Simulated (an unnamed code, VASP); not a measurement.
# IrO2: VASP beside the unnamed code, part 2 of 2

One calculation is typed for both programs; each brings its own data sets. How far apart do they land? The cell is taken from a series of runs on this material, whose earlier steps may have relaxed, scaled, displaced or heated it; both programs get it as it stands.

VASP 6.6.1 and the unnamed code.

So far: Starting point; the unnamed code: zone-centre phonons, LDA.

## 3. VASP: zone-centre phonons, LDA

Level of this step: LDA, no spin polarisation; plane waves and PAW (O, Ir) (VASP).

The same cell, functional (in two slightly different forms), mesh and smearing now go to VASP, with its own data sets.

Lines of VASP's logs that name or quote its potential files are left out.

Contents of INCAR:

```
SYSTEM = IrO2
PREC = Accurate
ENCUT = 600
EDIFF = 1E-08
NELM = 120
ISMEAR = 1
SIGMA = 0.2
LREAL = .FALSE.
ALGO = Normal
GGA = CA
NBANDS = 27
LASPH = .TRUE.
LORBIT = 11
LWAVE = .FALSE.
LCHARG = .FALSE.
ISIF = 2
IBRION = 8
GGA_COMPAT = .FALSE.
KPAR = 2
```

Contents of POSCAR:

```
IrO2
1.0
    4.4143452528      0.0000000000      0.0000000000
    0.0000000000      4.4143452528      0.0000000000
    0.0000000000      0.0000000000      3.1304668398
O Ir
4 2
Direct
    0.3091461936      0.3091461936      0.0000000000
    0.1908538064      0.8091461936      0.5000000000
    0.6908538064      0.6908538064      0.0000000000
    0.8091461936      0.1908538064      0.5000000000
    0.0000000000      0.0000000000      0.0000000000
    0.5000000000      0.5000000000      0.5000000000
```

Contents of KPOINTS:

```
Automatic mesh
0
Gamma
8 8 12
0 0 0
```

The projector-augmented-wave data sets are O and Ir (LDA family, release 64).

On the command line:

```console
$ mpirun -np 2 vasp_std
```

Numbers of over 12 decimals in the logs are rounded to 6 here.

Log:

```text
[banner, memory and clock lines left out]
running    2 mpi-ranks, on    1 nodes
 distrk:  each k-point on    1 cores,    2 groups
 distr:  one band on    1 cores,    1 groups

 POSCAR found type information on POSCAR O Ir
 POSCAR found :  2 types and       6 ions
 LDA part: xc-table for (Slater(with rela. corr.)+CA(PZ))
 , standard interpolation
 POSCAR, INCAR and KPOINTS ok, starting setup
 FFT: planning ... GRIDC
 FFT: planning ... GRID_SOFT
 FFT: planning ... GRID
 WAVECAR not read
 entering main loop
       N       E                     dE             d eps       ncg     rms          rms(c)
DAV:   1     0.513308991713E+03    0.51331E+03   -0.23120E+04  5670   0.175E+03
DAV:   2     0.335661564512E+01   -0.50995E+03   -0.49289E+03  5718   0.477E+02
DAV:   3    -0.541801380184E+02   -0.57537E+02   -0.55421E+02  7587   0.166E+02
DAV:   4    -0.564495743826E+02   -0.22694E+01   -0.22472E+01  6827   0.323E+01
DAV:   5    -0.565011610728E+02   -0.51587E-01   -0.51556E-01  7294   0.496E+00    0.544E+01
DAV:   6    -0.495063710952E+02    0.69948E+01   -0.34104E+01  8447   0.584E+01    0.230E+01
DAV:   7    -0.489519272222E+02    0.55444E+00   -0.43473E+00  8518   0.271E+01    0.161E+01
DAV:   8    -0.487941416592E+02    0.15779E+00   -0.43488E-01  8807   0.843E+00    0.668E-01
DAV:   9    -0.487910357098E+02    0.31059E-02   -0.33961E-02  6053   0.128E+00    0.311E-01
DAV:  10    -0.487900166684E+02    0.10190E-02   -0.60060E-03  7429   0.882E-01    0.240E-01
DAV:  11    -0.487899166748E+02    0.99994E-04   -0.67763E-04  8528   0.237E-01    0.643E-02
DAV:  12    -0.487899068585E+02    0.98164E-05   -0.50837E-05  6445   0.557E-02    0.623E-03
DAV:  13    -0.487899068075E+02    0.50922E-07   -0.46140E-06  8624   0.195E-02    0.585E-03
DAV:  14    -0.487899066948E+02    0.11275E-06   -0.44747E-07  8654   0.781E-03    0.105E-03
DAV:  15    -0.487899066884E+02    0.63801E-08   -0.25557E-08  4215   0.128E-03
   1 F= -.48789907E+02 E0= -.48791205E+02  d E =0.389616E-02
 Linear response reoptimize wavefunctions to high precision
DAV:   1    -0.487899066885E+02   -0.11687E-09   -0.34079E-09  3918   0.517E-04
DAV:   2    -0.487899066886E+02   -0.96406E-10   -0.63702E-10  3288   0.249E-04
 Linear response DOF=           4
 Linear response progress:
  Degree of freedom:   1/  4
       N       E                     dE             d eps       ncg     rms          rms(c)
RMM:   1    -0.369448000469E+00   -0.36945E+00    0.35267E-01 29288   0.364E+00
RMM:   2    -0.362489527842E+00    0.69585E-02   -0.87491E-03 17242   0.797E-01    0.497E-01
RMM:   3    -0.364002524218E+00   -0.15130E-02   -0.22561E-03 19110   0.268E-01    0.363E-01
RMM:   4    -0.364479552699E+00   -0.47703E-03   -0.52568E-04 16148   0.170E-01    0.164E-01
RMM:   5    -0.365338067829E+00   -0.85852E-03   -0.20391E-04 15787   0.108E-01    0.260E-02
RMM:   6    -0.365348377887E+00   -0.10310E-04   -0.76814E-05 21130   0.372E-02    0.109E-02
RMM:   7    -0.365228528560E+00    0.11985E-03   -0.95442E-06 18736   0.173E-02    0.556E-03
RMM:   8    -0.365234387806E+00   -0.58592E-05   -0.13419E-06 20946   0.565E-03    0.165E-03
RMM:   9    -0.365237592222E+00   -0.32044E-05    0.11190E-07 21197   0.164E-03    0.114E-03
RMM:  10    -0.365236839930E+00    0.75229E-06    0.38874E-08 20092   0.663E-04    0.255E-04
RMM:  11    -0.365239642032E+00   -0.28021E-05   -0.31673E-08 20738   0.329E-04    0.121E-04
RMM:  12    -0.365239484045E+00    0.15799E-06   -0.10213E-08 20949   0.118E-04    0.380E-05
RMM:  13    -0.365239452108E+00    0.31937E-07   -0.12876E-08 22263   0.650E-05    0.840E-06
RMM:  14    -0.365239473424E+00   -0.21316E-07   -0.97717E-09 22155   0.399E-05    0.499E-06
RMM:  15    -0.365239475018E+00   -0.15940E-08   -0.36604E-08 21832   0.342E-05    0.203E-06
 first order change of Fermi-energy  -0.25485E-01
 force on displaced ion       1 direction 1 : -21.703 -15.431   0.000
 Linear response progress:
  Degree of freedom:   2/  4
       N       E                     dE             d eps       ncg     rms          rms(c)
RMM:   1    -0.353035721730E+00   -0.35304E+00    0.42503E-01 26900   0.365E+00
RMM:   2    -0.347874153231E+00    0.51616E-02   -0.70023E-03 15155   0.819E-01    0.333E-01
RMM:   3    -0.349136507761E+00   -0.12624E-02   -0.22527E-03 18280   0.237E-01    0.181E-01
RMM:   4    -0.350365291808E+00   -0.12288E-02   -0.33470E-04 16969   0.104E-01    0.259E-02
RMM:   5    -0.350410440028E+00   -0.45148E-04   -0.32329E-05 19486   0.298E-02    0.744E-03
RMM:   6    -0.350340268004E+00    0.70172E-04   -0.28000E-06 18175   0.914E-03    0.370E-03
RMM:   7    -0.350332312302E+00    0.79557E-05   -0.51970E-07 18374   0.308E-03    0.247E-03
RMM:   8    -0.350330483708E+00    0.18286E-05   -0.22631E-07 19320   0.108E-03    0.104E-03
RMM:   9    -0.350329104827E+00    0.13789E-05    0.60237E-08 19221   0.488E-04    0.264E-04
RMM:  10    -0.350328442855E+00    0.66197E-06   -0.33335E-08 19491   0.185E-04    0.641E-05
RMM:  11    -0.350328403480E+00    0.39375E-07   -0.16301E-08 19266   0.897E-05    0.311E-05
RMM:  12    -0.350328364460E+00    0.39020E-07    0.10865E-09 20432   0.520E-05    0.124E-05
RMM:  13    -0.350328339429E+00    0.25031E-07   -0.99565E-09 20613   0.373E-05    0.467E-06
RMM:  14    -0.350328339704E+00   -0.27517E-09   -0.15204E-08 19645   0.338E-05    0.830E-07
 first order change of Fermi-energy  -0.35675E-04
 force on displaced ion       1 direction 3 :  -0.000  -0.000 -26.238
 Linear response progress:
  Degree of freedom:   3/  4
       N       E                     dE             d eps       ncg     rms          rms(c)
RMM:   1    -0.215728846849E+00   -0.21573E+00   -0.18520E-01 30274   0.314E+00
RMM:   2    -0.191462371136E+00    0.24266E-01   -0.13869E-02 17904   0.104E+00    0.280E-01
RMM:   3    -0.190685079312E+00    0.77729E-03   -0.46216E-03 20041   0.358E-01    0.208E-01
RMM:   4    -0.190294365622E+00    0.39071E-03   -0.98172E-04 19786   0.183E-01    0.110E-01
RMM:   5    -0.190489118025E+00   -0.19475E-03   -0.60120E-04 20109   0.131E-01    0.285E-02
RMM:   6    -0.190622761255E+00   -0.13364E-03   -0.10864E-04 19001   0.645E-02    0.172E-02
RMM:   7    -0.190635677005E+00   -0.12916E-04   -0.17931E-05 19446   0.235E-02    0.201E-03
RMM:   8    -0.190633658150E+00    0.20189E-05   -0.13173E-06 21177   0.583E-03    0.214E-03
RMM:   9    -0.190630469423E+00    0.31887E-05   -0.74972E-07 19929   0.152E-03    0.130E-03
RMM:  10    -0.190627750255E+00    0.27192E-05    0.48629E-08 19918   0.177E-03    0.162E-04
RMM:  11    -0.190627535266E+00    0.21499E-06    0.51968E-08 20917   0.538E-04    0.103E-04
RMM:  12    -0.190627635142E+00   -0.99876E-07   -0.97197E-08 20728   0.141E-04    0.477E-05
RMM:  13    -0.190627643657E+00   -0.85146E-08   -0.24654E-08 21701   0.878E-05    0.145E-05
 first order change of Fermi-energy   0.19641E-03
 force on displaced ion       5 direction 1 : -43.486   0.614   0.000
 Linear response progress:
  Degree of freedom:   4/  4
       N       E                     dE             d eps       ncg     rms          rms(c)
RMM:   1    -0.195913515036E+00   -0.19591E+00   -0.15716E-01 18147   0.306E+00
RMM:   2    -0.176170822886E+00    0.19743E-01   -0.11636E-02 10740   0.953E-01    0.294E-01
RMM:   3    -0.175859992956E+00    0.31083E-03   -0.11042E-03 11873   0.232E-01    0.179E-01
RMM:   4    -0.176156293784E+00   -0.29630E-03   -0.13560E-03 11462   0.196E-01    0.287E-02
RMM:   5    -0.176155714591E+00    0.57919E-06   -0.44287E-05 12086   0.535E-02    0.198E-02
RMM:   6    -0.176216261096E+00   -0.60547E-04   -0.28123E-05 11048   0.299E-02    0.890E-03
RMM:   7    -0.176229078679E+00   -0.12818E-04   -0.30372E-06 11766   0.107E-02    0.133E-03
RMM:   8    -0.176230039010E+00   -0.96033E-06   -0.13588E-06 12563   0.288E-03    0.732E-04
RMM:   9    -0.176228785387E+00    0.12536E-05   -0.38108E-07 12737   0.781E-04    0.354E-04
RMM:  10    -0.176227798603E+00    0.98678E-06   -0.19065E-07 12488   0.429E-04    0.797E-05
RMM:  11    -0.176227849393E+00   -0.50790E-07   -0.40625E-08 12719   0.145E-04    0.319E-05
RMM:  12    -0.176227872583E+00   -0.23189E-07   -0.77053E-09 12856   0.816E-05    0.498E-06
RMM:  13    -0.176227877512E+00   -0.49292E-08    0.15723E-08 13673   0.351E-05    0.204E-06
 first order change of Fermi-energy   0.27063E-03
 force on displaced ion       5 direction 3 :  -0.000  -0.000 -47.865
 Linear response finished
```

From OUTCAR (step 3):

```text
ion  position               nearest neighbor table
   1  0.309  0.309  0.000-   5 1.93   6 1.97   6 1.97
   2  0.191  0.809  0.500-   6 1.93   5 1.97   5 1.97
   3  0.691  0.691  0.000-   5 1.93   6 1.97   6 1.97
   4  0.809  0.191  0.500-   6 1.93   5 1.97   5 1.97
   5  0.000  0.000  0.000-   1 1.93   3 1.93   2 1.97   4 1.97   2 1.97   4 1.97
   6  0.500  0.500  0.500-   2 1.93   4 1.93   3 1.97   1 1.97   1 1.97   3 1.97

  LATTYP: Found a simple tetragonal cell.
 ALAT       =     4.4143452528
 C/A-ratio  =     0.7091576804

 Subroutine GETGRP returns: Found 16 space group operations
 (whereof  8 operations were pure point group operations)

The static configuration has the point symmetry D_2h.
 The point group associated with its full space group is D_4h.

 Found    105 irreducible k-points:

   k-points           NKPTS =    105   k-points in BZ     NKDIM =    105   number of bands    NBANDS=     27

   dimension x,y,z NGX =    36 NGY =   36 NGZ =   28
   dimension x,y,z NGXF=    72 NGYF=   72 NGZF=   56

   ENCUT  =  600.0 eV  44.10 Ry    6.64 a.u.   8.82  8.82  6.25*2*pi/ulx,y,z

   NELECT =      42.0000    total number of electrons

 k-points in reciprocal lattice and weights: Automatic mesh
   0.00000000  0.00000000  0.00000000       0.001
   0.12500000  0.00000000  0.00000000       0.005
   0.25000000  0.00000000  0.00000000       0.005
   0.37500000  0.00000000  0.00000000       0.005
   0.50000000  0.00000000  0.00000000       0.003
   0.12500000  0.12500000  0.00000000       0.005
   0.25000000  0.12500000  0.00000000       0.010
   0.37500000  0.12500000  0.00000000       0.010
   0.50000000  0.12500000  0.00000000       0.005
[...]
-----------------------------------------------------------------------------------
    total drift:                                0.000000      0.000000      0.000000

 Eigenvectors and eigenvalues of the dynamical matrix
 ----------------------------------------------------

   1 f  =   24.383090 THz   153.203474 2PiTHz  813.332341 cm-1   100.840313 meV
             X         Y         Z           dx          dy          dz
      1.364678  1.364678  0.000000     0.333411    0.366031    0.000000
      0.842495  3.571851  1.565233     0.313638   -0.348116    0.000000
      3.049667  3.049667  0.000000     0.333411    0.366031   -0.000000
      3.571851  0.842495  1.565233     0.313638   -0.348116    0.000000
      0.000000  0.000000  0.000000    -0.185967    0.016530   -0.000000
      2.207173  2.207173  1.565233    -0.187168   -0.026860    0.000000

   2 f  =   24.383090 THz   153.203474 2PiTHz  813.332341 cm-1   100.840313 meV
             X         Y         Z           dx          dy          dz
      1.364678  1.364678  0.000000     0.348116    0.313638    0.000000
      0.842495  3.571851  1.565233    -0.366031    0.333411   -0.000000
      3.049667  3.049667  0.000000     0.348116    0.313638   -0.000000
      3.571851  0.842495  1.565233    -0.366031    0.333411    0.000000
      0.000000  0.000000  0.000000     0.026860   -0.187168   -0.000000
      2.207173  2.207173  1.565233    -0.016530   -0.185967   -0.000000

   3 f  =   24.324791 THz   152.837169 2PiTHz  811.387688 cm-1   100.599207 meV
             X         Y         Z           dx          dy          dz
      1.364678  1.364678  0.000000     0.353553    0.353553   -0.000000
      0.842495  3.571851  1.565233    -0.353553    0.353553   -0.000000
      3.049667  3.049667  0.000000    -0.353553   -0.353553    0.000000
      3.571851  0.842495  1.565233     0.353553   -0.353553   -0.000000
      0.000000  0.000000  0.000000     0.000000    0.000000    0.000000
      2.207173  2.207173  1.565233     0.000000    0.000000   -0.000000

   4 f  =   23.969679 THz   150.605936 2PiTHz  799.542435 cm-1    99.130583 meV
             X         Y         Z           dx          dy          dz
      1.364678  1.364678  0.000000    -0.353553   -0.353553    0.000000
      0.842495  3.571851  1.565233    -0.353553    0.353553    0.000000
      3.049667  3.049667  0.000000     0.353553    0.353553   -0.000000
      3.571851  0.842495  1.565233     0.353553   -0.353553    0.000000
      0.000000  0.000000  0.000000     0.000000   -0.000000   -0.000000
      2.207173  2.207173  1.565233    -0.000000   -0.000000    0.000000

   5 f  =   22.695490 THz   142.599968 2PiTHz  757.040052 cm-1    93.860962 meV
             X         Y         Z           dx          dy          dz
      1.364678  1.364678  0.000000    -0.000000   -0.000000   -0.490876
      0.842495  3.571851  1.565233    -0.000000    0.000000    0.490876
      3.049667  3.049667  0.000000    -0.000000   -0.000000   -0.490876
      3.571851  0.842495  1.565233    -0.000000    0.000000    0.490876
      0.000000  0.000000  0.000000     0.000000    0.000000   -0.134470
      2.207173  2.207173  1.565233    -0.000000    0.000000    0.134470

   6 f  =   22.273548 THz   139.948832 2PiTHz  742.965604 cm-1    92.115953 meV
             X         Y         Z           dx          dy          dz
      1.364678  1.364678  0.000000    -0.000000   -0.000000    0.462944
      0.842495  3.571851  1.565233    -0.000000    0.000000    0.462944
      3.049667  3.049667  0.000000    -0.000000   -0.000000    0.462944
      3.571851  0.842495  1.565233     0.000000    0.000000    0.462944
      0.000000  0.000000  0.000000     0.000000    0.000000   -0.267145
      2.207173  2.207173  1.565233    -0.000000   -0.000000   -0.267145

   7 f  =   18.441313 THz   115.870189 2PiTHz  615.135998 cm-1    76.267109 meV
             X         Y         Z           dx          dy          dz
      1.364678  1.364678  0.000000     0.000000    0.000000    0.704808
      0.842495  3.571851  1.565233     0.000000    0.000000   -0.056977
      3.049667  3.049667  0.000000    -0.000000   -0.000000   -0.704808
      3.571851  0.842495  1.565233    -0.000000    0.000000    0.056977
      0.000000  0.000000  0.000000     0.000000    0.000000   -0.000000
      2.207173  2.207173  1.565233    -0.000000    0.000000   -0.000000

   8 f  =   18.441313 THz   115.870189 2PiTHz  615.135998 cm-1    76.267109 meV
             X         Y         Z           dx          dy          dz
      1.364678  1.364678  0.000000    -0.000000    0.000000   -0.056977
      0.842495  3.571851  1.565233     0.000000    0.000000   -0.704808
      3.049667  3.049667  0.000000     0.000000    0.000000    0.056977
      3.571851  0.842495  1.565233     0.000000    0.000000    0.704808
      0.000000  0.000000  0.000000     0.000000    0.000000    0.000000
      2.207173  2.207173  1.565233    -0.000000   -0.000000   -0.000000

   9 f  =   11.340870 THz    71.256789 2PiTHz  378.290710 cm-1    46.902049 meV
             X         Y         Z           dx          dy          dz
      1.364678  1.364678  0.000000     0.017496   -0.038037   -0.000000
      0.842495  3.571851  1.565233     0.471075    0.472284    0.000000
      3.049667  3.049667  0.000000     0.017496   -0.038037    0.000000
      3.571851  0.842495  1.565233     0.471075    0.472284   -0.000000
      0.000000  0.000000  0.000000    -0.229366   -0.224733   -0.000000
      2.207173  2.207173  1.565233    -0.052712   -0.025981    0.000000

  10 f  =   11.340870 THz    71.256789 2PiTHz  378.290710 cm-1    46.902049 meV
             X         Y         Z           dx          dy          dz
      1.364678  1.364678  0.000000    -0.472284    0.471075    0.000000
      0.842495  3.571851  1.565233     0.038037    0.017496    0.000000
      3.049667  3.049667  0.000000    -0.472284    0.471075   -0.000000
      3.571851  0.842495  1.565233     0.038037    0.017496   -0.000000
      0.000000  0.000000  0.000000     0.025981   -0.052712    0.000000
      2.207173  2.207173  1.565233     0.224733   -0.229366    0.000000

  11 f  =   11.161511 THz    70.129839 2PiTHz  372.307916 cm-1    46.160278 meV
             X         Y         Z           dx          dy          dz
      1.364678  1.364678  0.000000    -0.353553    0.353553    0.000000
      0.842495  3.571851  1.565233    -0.353553   -0.353553    0.000000
      3.049667  3.049667  0.000000     0.353553   -0.353553   -0.000000
      3.571851  0.842495  1.565233     0.353553    0.353553    0.000000
      0.000000  0.000000  0.000000     0.000000    0.000000    0.000000
      2.207173  2.207173  1.565233    -0.000000    0.000000   -0.000000

  12 f  =    7.540059 THz    47.375590 2PiTHz  251.509308 cm-1    31.183166 meV
             X         Y         Z           dx          dy          dz
      1.364678  1.364678  0.000000     0.086976   -0.069393    0.000000
      0.842495  3.571851  1.565233    -0.061561   -0.032254    0.000000
      3.049667  3.049667  0.000000     0.086976   -0.069393   -0.000000
      3.571851  0.842495  1.565233    -0.061561   -0.032254    0.000000
      0.000000  0.000000  0.000000    -0.680853    0.198089    0.000000
      2.207173  2.207173  1.565233     0.665996   -0.138666   -0.000000

  13 f  =    7.540059 THz    47.375590 2PiTHz  251.509308 cm-1    31.183166 meV
             X         Y         Z           dx          dy          dz
      1.364678  1.364678  0.000000    -0.032254    0.061561   -0.000000
      0.842495  3.571851  1.565233    -0.069393   -0.086976   -0.000000
      3.049667  3.049667  0.000000    -0.032254    0.061561   -0.000000
      3.571851  0.842495  1.565233    -0.069393   -0.086976    0.000000
      0.000000  0.000000  0.000000    -0.138666   -0.665996    0.000000
      2.207173  2.207173  1.565233     0.198089    0.680853   -0.000000
    [... 43 further lines ...]
      0.000000  0.000000  0.000000     0.625456   -0.192812   -0.000000
      2.207173  2.207173  1.565233     0.625656   -0.193459   -0.000000

 ELASTIC MODULI CONTR FROM IONIC RELAXATION (kBar)
 Direction    XX          YY          ZZ          XY          YZ          ZX
 --------------------------------------------------------------------------------
 XX        -277.6009   -104.0903    482.2959      0.0000      0.0000     -0.0000
 YY        -104.0903   -277.6009    482.2959      0.0000     -0.0000      0.0000
 ZZ         482.2959    482.2959  -1218.8352     -0.0000      0.0000      0.0000
 XY           0.0000      0.0000     -0.0000    -78.6307      0.0000     -0.0000
 YZ           0.0000     -0.0000      0.0000      0.0000   -931.3093      0.0000
 ZX          -0.0000      0.0000      0.0000     -0.0000      0.0000   -868.6247
 --------------------------------------------------------------------------------
```

This run has no spin polarisation, so a moment on Ir, if there is one, isn't seen.

## 4. Side by side

Known differences besides the potentials themselves: the two LDA forms differ slightly; the data sets hold 58 valence electrons in the unnamed code (on its PAW soft_1 files) and 42 in VASP; the cutoff is 420 eV in the unnamed code and 600 eV in VASP; VASP's log shows a relativistic correction to its local exchange, the unnamed code's none. Total energies have different zeros and are not compared.

Zone-centre modes by rising frequency (cm⁻¹; imaginary ones negative):

| program | modes |
| --- | --- |
| unnamed code | 0.0, 0.0, 0.0, 173.6, 191.8, 246.8, 246.8, 377.2, 387.6, 387.6, 599.3, 599.3, 727.0, 739.8, 777.1, 788.8, 788.8, 790.3 |
| VASP | -0.2, -0.2, 0.0, 158.2, 193.0, 251.5, 251.5, 372.3, 378.3, 378.3, 615.1, 615.1, 743.0, 757.0, 799.5, 811.4, 813.3, 813.3 |

The two lists differ in the order or number of single and degenerate modes, so they aren't paired one by one; the r.m.s. figure in the results sets the two lists side by side in order.

## 5. What came out

```json
{
 "r.m.s. difference of the optical zone-centre modes, each program's sorted by frequency (zone-centre phonons, LDA)": "16 cm⁻¹"
}
```

In words: The r.m.s. difference of the optical zone-centre modes, each program's sorted by frequency is 16 cm⁻¹ (zone-centre phonons, LDA). The data sets hold unlike numbers of valence electrons (58 in the unnamed code and 42 in VASP), so part of the differences may come from the potentials. What causes the difference of the zone-centre phonons, LDA pair stays open here. 1 further pair of this series is not shown here. How closely two codes agree says nothing of how well the functional describes the real material.

[Lines on the potential files, build, host, timing and source positions are cut from VASP's logs without a mark.]

[Logs are printed without paths, hosts, clocks, repeated set-up lines and the standing remarks that a program may print on its own settings, such as how far it seeks lower states.]

[Hosts, paths, dates, database ids (printed as entryN), source tags and the programs' standing remarks are cut or masked in the printed files.]

[VASP runs that did not converge can be left out without a line of their own.]
